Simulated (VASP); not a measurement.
# B15As16 (a cell with a defect) in VASP: further runs

B15As16 (a cell with a defect) is run at these levels: PBE, LDA, r2SCAN; tasks: single point.

All numbers are computed with VASP 6.6.1; they aren't measurements. Logs are shortened: lines on timing, memory, paths and dates and some standing lists are left out, and cuts for length are marked.

## Step 1: The cell of the first run

The cell holds a defect, 31 atoms: a = 8.330 Å, b = 8.330 Å, c = 8.330 Å, α = 109.47°, β = 109.47°, γ = 109.47°.

## Step 2: Single point, PBE

File INCAR:

```
SYSTEM = B15As16
PREC = Accurate
ENCUT = 420
EDIFF = 1E-6
ISMEAR = -1
SIGMA = 0.01
LREAL = Auto
LASPH = .TRUE.
NELM = 120
ALGO = Normal
ISIF = 2
LWAVE = .FALSE.
LCHARG = .FALSE.
GGA = PE
NBANDS = 84
NELECT = 128.0
GGA_COMPAT = .FALSE.
```

File KPOINTS:

```
Automatic mesh
0
Gamma
  1 1 1
  0.25 0.25 0.25
```

File POSCAR:

```
B15As16
1.0
   -4.8093418000      4.8093418000     -4.8093418000
    4.8093418000      4.8093418000      4.8093418000
    4.8093418000     -4.8093418000     -4.8093418000
B As
15 16
Direct
   -0.0011589944      0.0031906653      0.7445946138
    0.2508831874      0.4202165461      0.6692574855
   -0.0011636728      0.4954566756      0.2523220537
   -0.0005287626      0.7457931146     -0.0050730435
    0.2509069952     -0.0123884936      0.4926877936
    0.2509072031      0.2435658659      0.2367224139
    0.2509172877      0.5046276811      0.0193889318
    0.2509177035      0.7702817047      0.7537723769
    0.5022865083     -0.0028025665      0.2463312131
    0.5029848367      0.2552616452     -0.0033282101
    0.5029900349      0.7475385717      0.5043978159
    0.7439471239     -0.0086048157     -0.0017882904
    0.7578905080      0.2560415856      0.7475014564
    0.7578717944      0.4983453245      0.5051677758
    0.7439274746      0.7490663275      0.2405309392
   -0.0044345985     -0.0050583845     -0.0095356084
    0.0192170787      0.2645522096      0.7570022368
    0.0191876568      0.5078666898      0.5136928509
   -0.0044453068      0.7413278466      0.2440695731
    0.2509131291      0.0097592357      0.7491780892
    0.2507263052      0.2197888077      0.4688884870
    0.2509134410      0.5000478444      0.2588673361
    0.2508872420      0.7534188982      0.0025532600
    0.5062575299     -0.0033176057      0.4994142858
    0.5062471334      0.2502756198      0.2458085845
    0.4826288288      0.4962589683     -0.0112863677
    0.4826605379      0.7396096281      0.7454302790
    0.7639909270      0.0135628747      0.2626947829
    0.7509102389      0.2460648565     -0.0047890129
    0.7377754894      0.5004380225      0.7495697228
    0.7509167887      0.7460687240      0.4952130872
```

Potentials or basis: VASP PAW PBE potentials, release 64 (B, As).

Command:

```console
> cat potpaw_PBE.64/B/POTCAR potpaw_PBE.64/As/POTCAR > POTCAR
> mpirun -np 1 vasp_std > vasp.out
```

OUTCAR:

```text
SYSTEM = B15As16
   PREC = Accurate
   ENCUT = 420
   EDIFF = 1E-6
   ISMEAR = -1
   LREAL = Auto
   LASPH = .TRUE.
   NELM = 120
   ISIF = 2
   GGA = PE
   NELECT = 128.0

 ion  position               nearest neighbor table
   1  0.999  0.003  0.745-  20 2.07  16 2.08  17 2.09  31 2.10
   2  0.251  0.420  0.669-  21 1.93  18 2.42  27 2.42  17 2.42  26 2.42
   3  0.999  0.495  0.252-  22 2.07  19 2.08  18 2.09  29 2.10
   4  0.999  0.746  0.995-  23 2.05  30 2.09  19 2.10  16 2.10
   5  0.251  0.988  0.493-  21 2.01  20 2.08  19 2.08  24 2.08
   6  0.251  0.244  0.237-  21 2.01  22 2.08  25 2.08  16 2.08
   7  0.251  0.505  0.019-  22 2.01  17 2.05  26 2.05  23 2.12
   8  0.251  0.770  0.754-  20 2.01  18 2.05  27 2.05  23 2.12
[... 10 lines left out ...]
  19  0.996  0.741  0.244-   3 2.08   5 2.08   4 2.10  15 2.11
  20  0.251  0.010  0.749-   8 2.01   1 2.07  10 2.07   5 2.08
  21  0.251  0.220  0.469-   2 1.93   6 2.01   5 2.01
  22  0.251  0.500  0.259-   7 2.01   3 2.07  11 2.07   6 2.08
  23  0.251  0.753  0.003-   9 2.05   4 2.05   7 2.12   8 2.12
  24  0.506  0.997  0.499-  11 2.08   5 2.08   9 2.10  13 2.11
  25  0.506  0.250  0.246-  10 2.08   6 2.08   9 2.10  14 2.11
  26  0.483  0.496  0.989-   7 2.05  10 2.09  15 2.13   2 2.42
  27  0.483  0.740  0.745-   8 2.05  11 2.09  12 2.13   2 2.42
  28  0.764  0.014  0.263-  12 2.09  15 2.09   9 2.09
  29  0.751  0.246  0.995-   3 2.10  10 2.10  12 2.11  13 2.11
  30  0.738  0.500  0.750-  14 2.09  13 2.09   4 2.09
  31  0.751  0.746  0.495-   1 2.10  11 2.10  15 2.11  14 2.11

  LATTYP: Found a body centered cubic cell.
 ALAT       =     9.6186836000

  Lattice vectors:

 A1 = (  -4.8093418000,   4.8093418000,  -4.8093418000)
 A2 = (   4.8093418000,   4.8093418000,   4.8093418000)
 A3 = (   4.8093418000,  -4.8093418000,  -4.8093418000)

Analysis of symmetry for initial positions (statically):
=====================================================================
 Subroutine PRICEL returns:
 Original cell was already a primitive cell.

 Routine SETGRP: Setting up the symmetry group for a
 body centered cubic supercell.

 Subroutine GETGRP returns: Found  1 space group operations
 (whereof  1 operations were pure point group operations)
 out of a pool of 48 trial point group operations.

The static configuration has the point symmetry C_1 .

Analysis of symmetry for dynamics (positions and initial velocities):
=====================================================================
 Subroutine PRICEL returns:
 Original cell was already a primitive cell.

 Routine SETGRP: Setting up the symmetry group for a
 body centered cubic supercell.

 Subroutine GETGRP returns: Found  1 space group operations
 (whereof  1 operations were pure point group operations)
 out of a pool of 48 trial point group operations.

The dynamic configuration has the point symmetry C_1 .

 Subroutine INISYM returns: Found  1 space group operations
 (whereof  1 operations are pure point group operations),
 and found     1 'primitive' translations

----------------------------------------------------------------------------------------

                                     Primitive cell

  volume of cell :     444.9559

  direct lattice vectors                    reciprocal lattice vectors
    -4.809341800  4.809341800 -4.809341800     0.000000000  0.103964330 -0.103964330
     4.809341800  4.809341800  4.809341800     0.103964330  0.103964330  0.000000000
     4.809341800 -4.809341800 -4.809341800     0.103964330  0.000000000 -0.103964330

  length of vectors
     8.330024349  8.330024349  8.330024349     0.147027766  0.147027766  0.147027766

  position of ions in fractional coordinates (direct lattice)
     0.998841006  0.003190665  0.744594614
     0.250883187  0.420216546  0.669257485
     0.998836327  0.495456676  0.252322054
     0.999471237  0.745793115  0.994926957
     0.250906995  0.987611506  0.492687794
     0.250907203  0.243565866  0.236722414
[... 23 lines left out ...]
     0.737775489  0.500438022  0.749569723
     0.750916789  0.746068724  0.495213087

  ion indices of the primitive-cell ions
   primitive index   ion index
                 1           1
                 2           2
                 3           3
                 4           4
                 5           5
                 6           6
[... 23 lines left out ...]
                30          30
                31          31

----------------------------------------------------------------------------------------

 KPOINTS: Automatic mesh

Automatic generation of k-mesh.
 Grid dimensions read from file:
 generate k-points for:    1    1    1

 Generating k-lattice:

  Cartesian coordinates                     Fractional coordinates (reciprocal lattice)
     0.000000000  0.103964330 -0.103964330     1.000000000  0.000000000  0.000000000
     0.103964330  0.103964330  0.000000000     0.000000000  1.000000000  0.000000000
[... 18 lines left out ...]
   total plane-waves  NPLWV = 175616
   dimension x,y,z NGX =    56 NGY =   56 NGZ =   56
   dimension x,y,z NGXF=   112 NGYF=  112 NGZF=  112
   ions per type =              15  16
   NGX,Y,Z   is equivalent  to a cutoff of  11.18, 11.18, 11.18 a.u.
   NGXF,Y,Z  is equivalent  to a cutoff of  22.35, 22.35, 22.35 a.u.
 SYSTEM =  B15As16
   PREC   = accura    normal or accurate (medium, high low for compatibility)
   ISTART =      0    job   : 0-new  1-cont  2-samecut
   ICHARG =      2    charge: 1-file 2-atom 10-const
   ISPIN  =      1    spin polarized calculation?
   LNONCOLLINEAR =      F non collinear calculations
   LSORBIT =      F    spin-orbit coupling
   LASPH  =      T    aspherical Exc in radial PAW
   ENCUT  =  420.0 eV  30.87 Ry    5.56 a.u.  13.92 13.92 13.92*2*pi/ulx,y,z
   NELM   =    120;   NELMIN=  2; NELMDL= -5     # of ELM steps
   EDIFF  = 0.1E-05   stopping-criterion for ELM
   LREAL  =      T    real-space projection
   EDIFFG = 0.1E-04   stopping-criterion for IOM
   NSW    =      0    number of steps for IOM
[... 5 lines left out ...]
   TEBEG  =    0.0;   TEEND  =   0.0 temperature during run
   PSTRESS=    0.0 pullay stress
   NELECT =     128.0000    total number of electrons
   NUPDOWN=      -1.0000    fix difference up-down
   EMIN   =  10.00;   EMAX   =-10.00  energy-range for DOS
   EFERMI =   0.00;   METHOD = LEGACY
   ISMEAR =    -1;   SIGMA  =   0.01  broadening in eV -4-tet -1-fermi 0-gaus
   EFERMI_NEDOS =   21; number of points for ismear=-14 and -15
   IALGO  =     38    algorithm
   IMIX   =      4    mixing-type and parameters
     AMIX     =   0.40;   BMIX     =  1.00
     AMIX_MAG =   1.60;   BMIX_MAG =  1.00
  volume/ion in A,a.u.               =      14.35        96.86
  Fermi-wavevector in a.u.,A,eV,Ry     =   1.080702  2.042230 15.890465  1.167916
  Thomas-Fermi vector in A             =   2.216699
   LORBIT       =      0    0 simple, 1 ext, 2 COOP (PROOUT), +10 PAW based schemes
   GGA     = PE    functional components
   LHFCALC =     F    Hartree Fock is set to
   AEXX    =    0.0000 exact exchange contribution
   IVDW    =     0    specifies the selected vdW correction
   LEPSILON=     F    determine dielectric tensor
   LRPA    =     F    only Hartree local field effects (RPA)
 non-spin polarized calculation
  energy-cutoff  :      420.00
  volume of cell :      444.96
 maximum number of plane-waves:      8676
 NGX is ok and might be reduce to    56
   NGX = 27   NGY = 27   NGZ = 27

 number of electron     128.0000001 magnetization

 Free energy of the ion-electron system (eV)
  ---------------------------------------------------
  ext. energy  EPLUGINS =         0.00000000
  ---------------------------------------------------
  free energy    TOTEN  =      -150.10516222 eV

  energy without entropy =     -150.10515939  energy(sigma->0) =     -150.10516080

 E-fermi :   6.5701     XC(G=0): -10.5157

 val. band max:        6.4487498149   @ k =   0.2500   0.2500   0.2500
 cond. band min:       6.6913738221   @ k =   0.2500   0.2500   0.2500
 fundamental gap:      0.2426240072
 Fermi energy:         6.5700618388

 k-point     1 :       0.2500    0.2500    0.2500
  band No.  band energies     occupation
      1      -8.7174      2.00000
      2      -8.6768      2.00000
      3      -8.3230      2.00000
      4      -8.2396      2.00000
      5      -6.6073      2.00000
      6      -6.5992      2.00000
[... 68 lines left out ...]
     75       8.4976      0.00000
     76       8.6482      0.00000
 [bands above 76 left out]

------------------------ aborting loop because EDIFF is reached ----------------------------------------

  FORCE on cell =-STRESS in cart. coord.  units (eV):
  Direction    XX          YY          ZZ          XY          YZ          ZX
  --------------------------------------------------------------------------------------
  -------------------------------------------------------------------------------------
  Total       42.0117687     29.4706546     29.4569085     -0.0004267      3.2652959     -0.0081393
  in kB      151.2741168    106.1166283    106.0671322     -0.0015364     11.7575331     -0.0293077
  external PRESSURE =     121.1526258 kB  Pullay stress =       0.0000000 kB

 VOLUME and BASIS-vectors are now :
 -----------------------------------------------------------------------------
  energy-cutoff  :      420.00
  volume of cell :      444.96
      direct lattice vectors                 reciprocal lattice vectors
    -4.809341800  4.809341800 -4.809341800     0.000000000  0.103964330 -0.103964330
     4.809341800  4.809341800  4.809341800     0.103964330  0.103964330  0.000000000
     4.809341800 -4.809341800 -4.809341800     0.103964330  0.000000000 -0.103964330

 POSITION                                       TOTAL-FORCE (eV/Angst)
 -----------------------------------------------------------------------------------
     -1.20741      1.23810     -8.36943         0.000011     -0.007257      0.007586
      4.03307      0.00886     -2.40431         0.085165     -0.000595     -0.001221
     -1.20742      5.97306     -3.63443         0.000703     -0.007571      0.007026
      3.56492      3.60863     -6.00497         0.004507      0.001084     -0.000756
      5.91257      3.58695      1.17356        -0.019484     -0.017831     -0.020233
      1.10317      1.23961     -1.17379        -0.020387      0.020647      0.018810
[... 23 lines left out ...]
      2.46350      2.35006     -4.74637         0.034918     -0.036857      0.033878
      2.35833      4.81787     -2.40497         0.005638     -0.003350     -0.000435
 -----------------------------------------------------------------------------------
    total drift:                                0.031957     -0.021728      0.006325

  FREE ENERGIE OF THE ION-ELECTRON SYSTEM (eV)
  ---------------------------------------------------
  free  energy   TOTEN  =      -150.1051622196 eV

  energy  without entropy=     -150.1051593892  energy(sigma->0) =     -150.10516080
```

Run time: 67 s. Hardware: 1 thread of AMD EPYC 7R43 (Zen 3), shared host; peak memory 0.35 GiB.

Results:

```
Free energy   : -150.1052 eV
Largest force : 0.085 eV/Å
```

Forces on the atoms (eV/Å):
```
B    0.000 -0.007  0.008
B    0.085 -0.001 -0.001
B    0.001 -0.008  0.007
B    0.005  0.001 -0.001
B   -0.019 -0.018 -0.020
B   -0.020  0.021  0.019
B    0.013  0.010  0.009
B    0.012 -0.008 -0.009
B    0.004  0.000  0.001
B    0.000  0.008 -0.008
B    0.001  0.008 -0.008
B   -0.007  0.003  0.007
B   -0.009  0.000 -0.007
B   -0.007  0.008  0.001
B   -0.009 -0.007 -0.002
As   0.001 -0.005 -0.002
As  -0.024  0.012  0.036
As  -0.023 -0.032 -0.017
As   0.001  0.003  0.007
As   0.004  0.011  0.008
As  -0.026 -0.006  0.000
As   0.011 -0.011 -0.002
As  -0.011 -0.004  0.001
As  -0.001  0.009  0.004
As  -0.001  0.000 -0.007
As  -0.027  0.038  0.013
As  -0.026 -0.013 -0.033
As   0.031  0.031 -0.036
As   0.006 -0.003 -0.001
As   0.035 -0.037  0.034
As   0.006 -0.003  0.000
```

Caveat: the k points lie up to 0.92 Å⁻¹ apart; the cell carries a net charge on a neutralising background, which shifts energy and pressure; the cell is charged against a uniform background, so pressure and absolute levels hang on convention.

## Step 3: Single point, LDA

File INCAR:

```
ALGO     = Normal         # electronic algorithm
EDIFF    = 1E-6           # SCF threshold, eV
ENCUT    = 420            # plane-wave cutoff, eV
GGA_COMPAT= F            
ISIF     = 2              # what is computed and relaxed
ISMEAR   = -1             # smearing method
LASPH    = T              # aspherical terms in the spheres
LCHARG   = F              # write CHGCAR
LREAL    = Auto         
LWAVE    = F              # write WAVECAR
NBANDS   = 84             # bands
NELECT   = 128.0        
NELM     = 120            # most SCF steps
PREC     = Accurate       # precision mode
SIGMA    = 0.01           # smearing width, eV
```

KPOINTS is that of step 2.

File POSCAR:

```
B15As16
1.0
   -4.8093418000      4.8093418000     -4.8093418000
    4.8093418000      4.8093418000      4.8093418000
    4.8093418000     -4.8093418000     -4.8093418000
B As
15 16
Direct
   -0.0011589400      0.0031907300      0.7445946700
    0.2508831400      0.4202165500      0.6692574400
   -0.0011636200      0.4954567200      0.2523221300
   -0.0005287300      0.7457931400     -0.0050730100
    0.2509069600     -0.0123884600      0.4926877600
    0.2509072000      0.2435659000      0.2367223500
    0.2509172500      0.5046276500      0.0193889600
    0.2509176900      0.7702817000      0.7537723400
    0.5022865800     -0.0028025700      0.2463312500
    0.5029848300      0.2552615800     -0.0033282600
    0.5029901200      0.7475385900      0.5043978400
    0.7439471900     -0.0086047500     -0.0017882100
    0.7578904800      0.2560415900      0.7475014800
    0.7578717800      0.4983453100      0.5051677300
    0.7439274300      0.7490663500      0.2405309600
   -0.0044346400     -0.0050584500     -0.0095356200
    0.0192170300      0.2645521200      0.7570021900
    0.0191877100      0.5078667100      0.5136928500
   -0.0044453100      0.7413278400      0.2440696300
    0.2509131800      0.0097592700      0.7491780900
    0.2507262900      0.2197888200      0.4688884300
    0.2509134400      0.5000478400      0.2588673600
    0.2508871900      0.7534188700      0.0025531900
    0.5062575800     -0.0033175700      0.4994143200
    0.5062471400      0.2502756100      0.2458086200
    0.4826288500      0.4962589700     -0.0112863800
    0.4826604700      0.7396095500      0.7454302100
    0.7639909400      0.0135628100      0.2626948100
    0.7509102500      0.2460649200     -0.0047890000
    0.7377755100      0.5004380200      0.7495698000
    0.7509168200      0.7460687100      0.4952131300
```

Potentials or basis: VASP PAW LDA potentials, release 64 (B, As).

Command:

```console
> cat potpaw_LDA.64/B/POTCAR potpaw_LDA.64/As/POTCAR > POTCAR
> mpirun -np 1 vasp_std > vasp.out
```

It took 48 s on 1 thread of AMD EPYC 7R43 (Zen 3), shared host; peak memory 0.28 GiB.

The run converged. Its results:

```
Free energy   : -172.9963 eV
Largest force : 0.133 eV/Å
```

Forces on the atoms (eV/Å):
```
B   -0.001  0.006 -0.015
B   -0.084 -0.001 -0.001
B   -0.001  0.015 -0.006
B    0.002  0.007 -0.007
B    0.011  0.023  0.021
B    0.010 -0.021 -0.022
B   -0.030  0.008  0.007
B   -0.031 -0.006 -0.007
B    0.002 -0.006  0.007
B   -0.001 -0.014  0.005
B   -0.001 -0.005  0.014
B    0.007  0.012 -0.001
B    0.006 -0.010  0.000
B    0.007  0.000  0.011
B    0.006  0.001 -0.012
As  -0.012  0.009 -0.008
As   0.057 -0.014 -0.078
As   0.057  0.082  0.009
As  -0.013  0.009 -0.007
As  -0.007 -0.012 -0.014
As   0.014 -0.005  0.000
As  -0.001  0.012  0.020
As   0.028 -0.004  0.001
As  -0.015 -0.005  0.010
As  -0.015 -0.005  0.007
As   0.053 -0.076 -0.013
As   0.054  0.013  0.081
As  -0.072 -0.081  0.077
As   0.019 -0.003 -0.001
As  -0.068  0.075 -0.078
As   0.019 -0.003  0.000
```

Levels at points of the mesh, in eV from the Fermi level:
| k point | band 62 | band 63 | band 64 | band 65 | band 66 | band 67 |
| --- | --- | --- | --- | --- | --- | --- |
| (0.25, 0.25, 0.25) | -1.24 | -1.03 | -0.12 | 0.12 | 0.82 | 1.19 |

Caveat: the k points lie up to 0.92 Å⁻¹ apart; the cell carries a net charge on a neutralising background, which shifts energy and pressure; the cell is charged against a uniform background, so pressure and absolute levels hang on convention.

## Step 4: Single point, r2SCAN

POSCAR is that of step 3.

File INCAR.step1:

```
  ALGO = Normal
  EDIFF = 1E-5
  ENCUT = 460
  GGA = PE
  GGA_COMPAT = False
  ISMEAR = -1
  LASPH = True
  LCHARG = False
  LREAL = Auto
  LWAVE = True
  NBANDS = 84
  NELECT = 128.0
  NELM = 120
  PREC = Accurate
  SIGMA = 0.01
```

File INCAR.step2:

```
  ALGO = Normal
  EDIFF = 1E-6
  ENCUT = 460
  GGA_COMPAT = False
  ISIF = 2
  ISMEAR = -1
  ISTART = 1
  LASPH = True
  LCHARG = False
  LMIXTAU = True
  LREAL = Auto
  LWAVE = False
  METAGGA = R2SCAN
  NBANDS = 84
  NELECT = 128.0
  NELM = 120
  PREC = Accurate
  SIGMA = 0.01
```

KPOINTS is that of step 3.

Potentials or basis: VASP PAW PBE potentials, release 64 (B, As).

Command:

```console
> cat potpaw_PBE.64/B/POTCAR potpaw_PBE.64/As/POTCAR > POTCAR
> cp INCAR.step1 INCAR
> mpirun -np 1 vasp_std > vasp.out
> cp INCAR.step2 INCAR
> mpirun -np 1 vasp_std > vasp.out
```

Run time: 4.8 min. Hardware: 1 thread of AMD EPYC 7R43 (Zen 3), shared host; peak memory 0.5 GiB.

It converged, with:

```yaml
Free_energy: -322.4954 eV
Largest_force: 0.183 eV/Å
```

Forces in eV/Å, atoms in the order of the input:
```
B    0.013  0.017 -0.012
B   -0.183 -0.001 -0.001
B    0.014  0.012 -0.017
B   -0.035 -0.016  0.015
B    0.023  0.038  0.037
B    0.022 -0.037 -0.038
B   -0.024 -0.030 -0.031
B   -0.025  0.031  0.031
B   -0.035  0.015 -0.015
B    0.013 -0.011  0.016
B    0.014 -0.017  0.011
B    0.016 -0.022 -0.009
B    0.014  0.022  0.009
B    0.015 -0.009 -0.021
B    0.015  0.009  0.021
As  -0.018  0.033 -0.002
As   0.057 -0.066 -0.075
As   0.056  0.082  0.064
As  -0.017  0.002 -0.032
As  -0.010 -0.033 -0.032
As   0.033 -0.004  0.000
As  -0.009  0.032  0.032
As   0.069 -0.001  0.001
As  -0.017 -0.033  0.000
As  -0.017 -0.002  0.031
As   0.058 -0.076 -0.066
As   0.057  0.064  0.081
As  -0.069 -0.100  0.102
As   0.020 -0.001  0.002
As  -0.069  0.103 -0.103
As   0.020 -0.001  0.002
```

Levels at points of the mesh, in eV from the Fermi level:
| k point | band 60 | band 61 | band 62 | band 63 | band 64 | band 65 | band 66 | band 67 | band 68 | band 69 |
| --- | --- | --- | --- | --- | --- | --- | --- | --- | --- | --- |
| (0.25, 0.25, 0.25) | -1.81 | -1.56 | -1.36 | -1.13 | -0.18 | 0.18 | 1.00 | 1.40 | 1.47 | 1.61 |

Caveat: the k points lie up to 0.92 Å⁻¹ apart; the cell carries a net charge on a neutralising background, which shifts energy and pressure; the cell is charged against a uniform background, so pressure and absolute levels hang on convention; the PAW data sets were made with another functional, which shifts forces and pressure a little.
